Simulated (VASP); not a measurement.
# TlPb in VASP: notebook

Aim: see how the results for TlPb move with the level of theory and the settings. Levels: PBE, PBE+D3. Tasks: relaxation of the atoms.

Everything below comes from runs of VASP 6.6.1. Logs are shortened: lines on timing, memory, paths and dates and some standing lists are left out, and cuts for length are marked.

### 1 The cell of the first run

The cell holds a slab with vacuum, 4 atoms: a = 3.486 Å, b = 3.486 Å, c = 23.720 Å, α = 90.00°, β = 90.00°, γ = 120.00°.

### 2 Relaxation of the atoms, PBE (the (0 0 1) slab of TlPb, cut from the database cell, not relaxed)

Contents of INCAR:

```
SYSTEM = TlPb
ALGO = Normal
DIPOL = 0.5 0.5 0.500
EDIFF = 1E-6
EDIFFG = -0.005
ENCUT = 520
GGA = PE
IBRION = 2
IDIPOL = 3
ISIF = 2
ISMEAR = 0
LASPH = .True.
LCHARG = .False.
LDIPOL = .True.
LREAL = .False.
LWAVE = .False.
NELM = 80
NSW = 40
PREC = Accurate
SIGMA = 0.05
```

Contents of KPOINTS:

```
k-points
0
Gamma
  9 9 1
  0 0 0
```

Contents of POSCAR:

```
TlPb
1.0
    3.4863518009      0.0000000000      0.0000000000
   -1.7431759004      3.0192692260      0.0000000000
    0.0000000000      0.0000000000     23.7198279774
Tl Pb
2 2
Selective dynamics
Direct
    0.3333333333      0.6666666667      0.3161911632  F F F
    0.0000000000      0.0000000000      0.5612696123  T T T
    0.6666666667      0.3333333333      0.4387303877  F F F
    0.3333333333      0.6666666667      0.6838088368  T T T
```

Potentials or basis: VASP PAW PBE potentials, release 64 (Tl_d, Pb_d).

Command:

```sh
> cat potpaw_PBE.64/Tl_d/POTCAR potpaw_PBE.64/Pb_d/POTCAR > POTCAR
> mpirun -np 1 vasp_std > vasp.out
```

OUTCAR:

```text
SYSTEM = TlPb
   EDIFF = 1E-6
   EDIFFG = -0.005
   ENCUT = 520
   GGA = PE
   IBRION = 2
   ISIF = 2
   ISMEAR = 0
   LASPH = .True.
   LREAL = .False.
   NELM = 80
   NSW = 40
   PREC = Accurate

 ion  position               nearest neighbor table
   1  0.333  0.667  0.316-   3 3.54   3 3.54   3 3.54
   2  0.000  0.000  0.561-   4 3.54   4 3.54   4 3.54   3 3.54   3 3.54   3 3.54
   3  0.667  0.333  0.439-   1 3.54   1 3.54   1 3.54   2 3.54   2 3.54   2 3.54
   4  0.333  0.667  0.684-   2 3.54   2 3.54   2 3.54

  LATTYP: Found a hexagonal cell.
 ALAT       =     3.4863518009
 C/A-ratio  =     6.8036243420

  Lattice vectors:

 A1 = (   3.4863518009,   0.0000000000,   0.0000000000)
 A2 = (  -1.7431759004,   3.0192692260,   0.0000000000)
 A3 = (   0.0000000000,   0.0000000000,  23.7198279774)

Analysis of symmetry for initial positions (statically):
=====================================================================
 Subroutine PRICEL returns:
 Original cell was already a primitive cell.

 Routine SETGRP: Setting up the symmetry group for a
 hexagonal supercell.

 Subroutine GETGRP returns: Found  6 space group operations
 (whereof  6 operations were pure point group operations)
 out of a pool of 24 trial point group operations.

The static configuration has the point symmetry C_3v.

Analysis of symmetry for dynamics (positions and initial velocities):
=====================================================================
 Subroutine PRICEL returns:
 Original cell was already a primitive cell.

 Routine SETGRP: Setting up the symmetry group for a
 hexagonal supercell.

 Subroutine GETGRP returns: Found  6 space group operations
 (whereof  6 operations were pure point group operations)
 out of a pool of 24 trial point group operations.

The dynamic configuration has the point symmetry C_3v.

Analysis of constrained symmetry for selective dynamics:
=====================================================================
 Subroutine PRICEL returns:
 Original cell was already a primitive cell.

 Routine SETGRP: Setting up the symmetry group for a
 hexagonal supercell.

[... 136 lines left out ...]

 number of electron      54.0000002 magnetization

 Free energy of the ion-electron system (eV)
  ---------------------------------------------------
  ext. energy  EPLUGINS =         0.00000000
  ---------------------------------------------------
  free energy    TOTEN  =       -11.17498492 eV

  energy without entropy =      -11.17247650  energy(sigma->0) =      -11.17373071

------------------------ aborting loop because EDIFF is reached ----------------------------------------

  FORCE on cell =-STRESS in cart. coord.  units (eV):
  Direction    XX          YY          ZZ          XY          YZ          ZX
  --------------------------------------------------------------------------------------
  -------------------------------------------------------------------------------------
  Total       -0.3028689     -0.3028689      0.4057980     -0.0000000      0.0000000      0.0000000
  in kB       -1.9434825     -1.9434825      2.6039693     -0.0000000      0.0000000      0.0000000
  external PRESSURE =      -0.4276652 kB  Pullay stress =       0.0000000 kB
[... 103 lines left out ...]
 number of electron      54.0000002 magnetization

------------------------ aborting loop because EDIFF is reached ----------------------------------------

 vacuum level on the upper side and lower side of the slab       (xc-potential included)         0.001        -0.028

  FORCE on cell =-STRESS in cart. coord.  units (eV):
  Direction    XX          YY          ZZ          XY          YZ          ZX
  --------------------------------------------------------------------------------------
  -------------------------------------------------------------------------------------
  Total       -0.3532009     -0.3532009      0.2286007     -0.0000000     -0.0000000      0.0000000
  in kB       -2.2664587     -2.2664587      1.4669101     -0.0000000     -0.0000000      0.0000000
  external PRESSURE =      -1.0220024 kB  Pullay stress =       0.0000000 kB
[... 171 lines left out ...]
  FREE ENERGIE OF THE ION-ELECTRON SYSTEM (eV)
  ---------------------------------------------------
  free  energy   TOTEN  =       -11.1790414802 eV

  energy  without entropy=      -11.1767180428  energy(sigma->0) =      -11.17787976

 dipolmoment           0.000000      0.000000     -0.001065 electrons x Angstroem

--------------------------------------- Ionic step        9  -------------------------------------------

 number of electron      54.0000002 magnetization

 dipolmoment           0.000000      0.000000      0.001968 electrons x Angstroem

 Free energy of the ion-electron system (eV)
  ---------------------------------------------------
  ext. energy  EPLUGINS =         0.00000000
  ---------------------------------------------------
  free energy    TOTEN  =       -11.17916270 eV

  energy without entropy =      -11.17685799  energy(sigma->0) =      -11.17801035

 E-fermi :   1.1990     XC(G=0):  -5.5711

 val. band max:        1.1979600868   @ k =   0.2222   0.2222   0.0000
 cond. band min:       1.3123004929   @ k =   0.3333   0.2222   0.0000
 fundamental gap:      0.1143404061
 Fermi energy:         1.1989894516

 k-point     1 :       0.0000    0.0000    0.0000
  band No.  band energies     occupation
      1     -16.0313      2.00000
      2     -15.9914      2.00000
      3     -15.9914      2.00000
      4     -15.8399      2.00000
      5     -15.8399      2.00000
      6     -15.6804      2.00000
[... 409 lines left out ...]
     31       2.0402      0.00000
     32       2.1214      0.00000

------------------------ aborting loop because EDIFF is reached ----------------------------------------

 vacuum level on the upper side and lower side of the slab       (xc-potential included)        -0.205        -0.219

  FORCE on cell =-STRESS in cart. coord.  units (eV):
  Direction    XX          YY          ZZ          XY          YZ          ZX
  --------------------------------------------------------------------------------------
  -------------------------------------------------------------------------------------
  Total       -0.4224103     -0.4224103      0.0979846     -0.0000000      0.0000000      0.0000000
  in kB       -2.7105689     -2.7105689      0.6287583     -0.0000000      0.0000000      0.0000000
  external PRESSURE =      -1.5974599 kB  Pullay stress =       0.0000000 kB
[... 19 lines left out ...]
  FREE ENERGIE OF THE ION-ELECTRON SYSTEM (eV)
  ---------------------------------------------------
  free  energy   TOTEN  =       -11.1791627034 eV

  energy  without entropy=      -11.1768579917  energy(sigma->0) =      -11.17801035

 reached required accuracy - stopping structural energy minimisation

 vacuum level on the upper side and lower side of the slab         4.916         4.904
```

OSZICAR:

```text
N       E                     dE             d eps       ncg     rms          rms(c)
DAV:   1     0.478462323756E+03    0.47846E+03   -0.25958E+04   800   0.154E+03
DAV:   2     0.208163036235E+02   -0.45765E+03   -0.45267E+03   832   0.399E+02
DAV:   3    -0.102988716877E+02   -0.31115E+02   -0.30848E+02   944   0.130E+02
DAV:   4    -0.112881316348E+02   -0.98926E+00   -0.98909E+00   896   0.286E+01
[... 85 lines left out ...]
DAV:   3    -0.111797974295E+02   -0.39756E-03   -0.11789E-02  1032   0.411E-01    0.931E-02
DAV:   4    -0.111792482702E+02    0.54916E-03   -0.74366E-03  1080   0.261E-01    0.810E-02
DAV:   5    -0.111791802516E+02    0.68019E-04   -0.29311E-04   864   0.101E-01    0.509E-02
DAV:   6    -0.111791620694E+02    0.18182E-04   -0.15608E-04  1104   0.998E-02    0.918E-03
DAV:   7    -0.111791627034E+02   -0.63400E-06   -0.65253E-06   744   0.148E-02
   9 F= -.11179163E+02 E0= -.11178010E+02  d E =-.591519E-03
```

Run time: 11 min. Hardware: 1 thread of Intel Xeon Platinum 8259CL at 2.50GHz (Skylake/Cascade Lake), shared host; peak memory 0.43 GiB.

Results:

| Item | Value |
| --- | --- |
| Free energy | -11.1792 eV |
| Energy gained by relaxing | 1.0 meV/atom |
| Ionic steps | 9 |
| Band gap on the k mesh | none (metal or under the smearing width) |

The path:
| step | energy change (eV) | largest force (eV/Å) | pressure (GPa) |
| --- | --- | --- | --- |
| 1 | 0.0000 | 0.1016 | -0.04 |
| 2 | -0.0009 | 0.0859 | -0.05 |
| 3 | -0.0028 | 0.0621 | -0.07 |
| 4 | -0.0033 | 0.0570 | -0.10 |
| 5 | -0.0036 | 0.0590 | -0.09 |
| 6 | -0.0036 | 0.0585 | -0.09 |
| 7 | -0.0038 | 0.0587 | -0.11 |
| 8 | -0.0041 | 0.0578 | -0.12 |
| 9 | -0.0042 | 0.0635 | -0.16 |

Final structure:
```
Tl Pb
1.0
     3.48635    0.00000    0.00000
    -1.74318    3.01927    0.00000
     0.00000    0.00000   23.71983
Tl Pb
2 2
Direct
  0.33333 0.66667 0.31619
  0.00000 0.00000 0.56110
  0.66667 0.33333 0.43873
  0.33333 0.66667 0.68743
```

The run has no spin-orbit coupling, so splittings on Pb, Tl are missing.

### 3 Relaxation of the atoms, PBE+D3 (the (0 0 1) slab of TlPb, cut from the database cell, not relaxed)

Contents of INCAR:

```
ALGO     = Fast           # electronic algorithm
DIPOL    = 0.5 0.5 0.500
EDIFF    = 1E-6           # SCF threshold, eV
EDIFFG   = -0.02          # ionic threshold
ENCUT    = 520            # plane-wave cutoff, eV
GGA      = PE             # functional
IBRION   = 2              # ionic algorithm
IDIPOL   = 3            
ISIF     = 2              # what is computed and relaxed
ISMEAR   = 0              # smearing method
IVDW     = 11             # dispersion correction
LASPH    = T              # aspherical terms in the spheres
LCHARG   = F              # write CHGCAR
LDIPOL   = T            
LREAL    = F              # projectors in reciprocal space
LWAVE    = F              # write WAVECAR
NELM     = 80             # most SCF steps
NSW      = 60             # ionic steps
PREC     = Accurate       # precision mode
SIGMA    = 0.05           # smearing width, eV
```

Contents of KPOINTS:

```
k-points
0
Gamma
  9 9 1
```

POSCAR is that of step 2.

Potentials or basis: VASP PAW PBE potentials, release 64 (Tl_d, Pb_d).

Command:

```sh
> cat potpaw_PBE.64/Tl_d/POTCAR potpaw_PBE.64/Pb_d/POTCAR > POTCAR
> mpirun -np 1 vasp_std > vasp.out
```

OUTCAR:

```text
EDIFF = 1E-6
   EDIFFG = -0.02
   ENCUT = 520
   GGA = PE
   IBRION = 2
   ISIF = 2
   ISMEAR = 0
   IVDW = 11
   LASPH = T
   LREAL = F
   NELM = 80
   NSW = 60
   PREC = Accurate
 IVDW          = 11

 ion  position               nearest neighbor table
   1  0.333  0.667  0.316-   3 3.54   3 3.54   3 3.54
   2  0.000  0.000  0.561-   4 3.54   4 3.54   4 3.54   3 3.54   3 3.54   3 3.54
   3  0.667  0.333  0.439-   1 3.54   1 3.54   1 3.54   2 3.54   2 3.54   2 3.54
   4  0.333  0.667  0.684-   2 3.54   2 3.54   2 3.54

  LATTYP: Found a hexagonal cell.
 ALAT       =     3.4863518009
 C/A-ratio  =     6.8036243420

  Lattice vectors:

 A1 = (   3.4863518009,   0.0000000000,   0.0000000000)
 A2 = (  -1.7431759004,   3.0192692260,   0.0000000000)
 A3 = (   0.0000000000,   0.0000000000,  23.7198279774)

Analysis of symmetry for initial positions (statically):
=====================================================================
 Subroutine PRICEL returns:
 Original cell was already a primitive cell.

 Routine SETGRP: Setting up the symmetry group for a
 hexagonal supercell.
[... 443 lines left out ...]
  -------------------------------------------------------------------------------------
  Total      -1.32991    -1.32991    -0.24351    -0.00000     0.00000     0.00000
  in kB      -8.53389    -8.53389    -1.56257    -0.00000     0.00000     0.00000
  external pressure =       -6.21 kB  Pullay stress =        0.00 kB
[... 67 lines left out ...]
--------------------------------------- Ionic step        9  -------------------------------------------

 number of electron      54.0000002 magnetization

 dipolmoment           0.000000      0.000000      0.001632 electrons x Angstroem

 Free energy of the ion-electron system (eV)
  ---------------------------------------------------
  ext. energy  EPLUGINS =         0.00000000
  ---------------------------------------------------
  free energy    TOTEN  =       -11.17735317 eV

  energy without entropy =      -11.17491719  energy(sigma->0) =      -11.17613518

 E-fermi :   1.1705     XC(G=0):  -5.5262

 val. band max:        1.1684355063   @ k =   0.2222   0.2222   0.0000
 cond. band min:       1.2929741712   @ k =   0.3333   0.2222   0.0000
 fundamental gap:      0.1245386649
 Fermi energy:         1.1704627660

 k-point     1 :       0.0000    0.0000    0.0000
  band No.  band energies     occupation
      1     -16.0352      2.00000
      2     -15.9953      2.00000
      3     -15.9953      2.00000
      4     -15.8438      2.00000
      5     -15.8438      2.00000
      6     -15.6806      2.00000
[... 409 lines left out ...]
     31       2.0403      0.00000
     32       2.1393      0.00000

------------------------ aborting loop because EDIFF is reached ----------------------------------------

 vacuum level on the upper side and lower side of the slab       (xc-potential included)        -0.018        -0.045

 Edisp (eV)   -0.74992

 E8    (eV) :    -0.4770

  FORCE on cell =-STRESS in cart. coord.  units (eV):
  Direction    XX          YY          ZZ          XY          YZ          ZX
  --------------------------------------------------------------------------------------
  -------------------------------------------------------------------------------------
  Total      -1.27783    -1.27783    -0.17287    -0.00000     0.00000     0.00000
  in kB      -8.19970    -8.19970    -1.10929    -0.00000     0.00000     0.00000
  external pressure =       -5.84 kB  Pullay stress =        0.00 kB
[... 19 lines left out ...]
  FREE ENERGIE OF THE ION-ELECTRON SYSTEM (eV)
  ---------------------------------------------------
  free  energy   TOTEN  =       -11.9272775932 eV

  energy  without entropy=      -11.9248416119  energy(sigma->0) =      -11.92605960

 reached required accuracy - stopping structural energy minimisation

 vacuum level on the upper side and lower side of the slab         5.141         5.113
```

Wall time 12 min (1 thread of Intel Xeon Platinum 8259CL at 2.50GHz (Skylake/Cascade Lake), shared host); peak memory 0.43 GiB.

What came out:

```yaml
Free_energy: -11.9273 eV
Energy_gained_by_relaxing: 1.0 meV/atom
Ionic_steps: 9
Band_gap_on_the_k_mesh: none (metal or under the smearing width)
Dispersion_energy_per_atom: -0.187 eV
```

Step by step:
| step | energy change (eV) | largest force (eV/Å) | pressure (GPa) |
| --- | --- | --- | --- |
| 1 | 0.0000 | 0.1327 | -0.61 |
| 2 | -0.0009 | 0.1138 | -0.62 |
| 3 | -0.0028 | 0.0744 | -0.62 |
| 4 | -0.0036 | 0.0434 | -0.62 |
| 5 | -0.0038 | 0.0432 | -0.62 |
| 6 | -0.0038 | 0.0398 | -0.62 |
| 7 | -0.0038 | 0.0416 | -0.62 |
| 8 | -0.0039 | 0.0384 | -0.61 |
| 9 | -0.0041 | 0.0319 | -0.58 |

Final structure:
```yaml
crystal:
  lattice:
    - [3.48635, 0.00000, 0.00000]
    - [-1.74318, 3.01927, 0.00000]
    - [0.00000, 0.00000, 23.71983]
  atoms:
    - { symbol: Tl, position: [0.33333, 0.66667, 0.31619] }
    - { symbol: Tl, position: [0.00000, 0.00000, 0.55877] }
    - { symbol: Pb, position: [0.66667, 0.33333, 0.43873] }
    - { symbol: Pb, position: [0.33333, 0.66667, 0.68403] }
```

The run has no spin-orbit coupling, so splittings on Pb, Tl are missing.
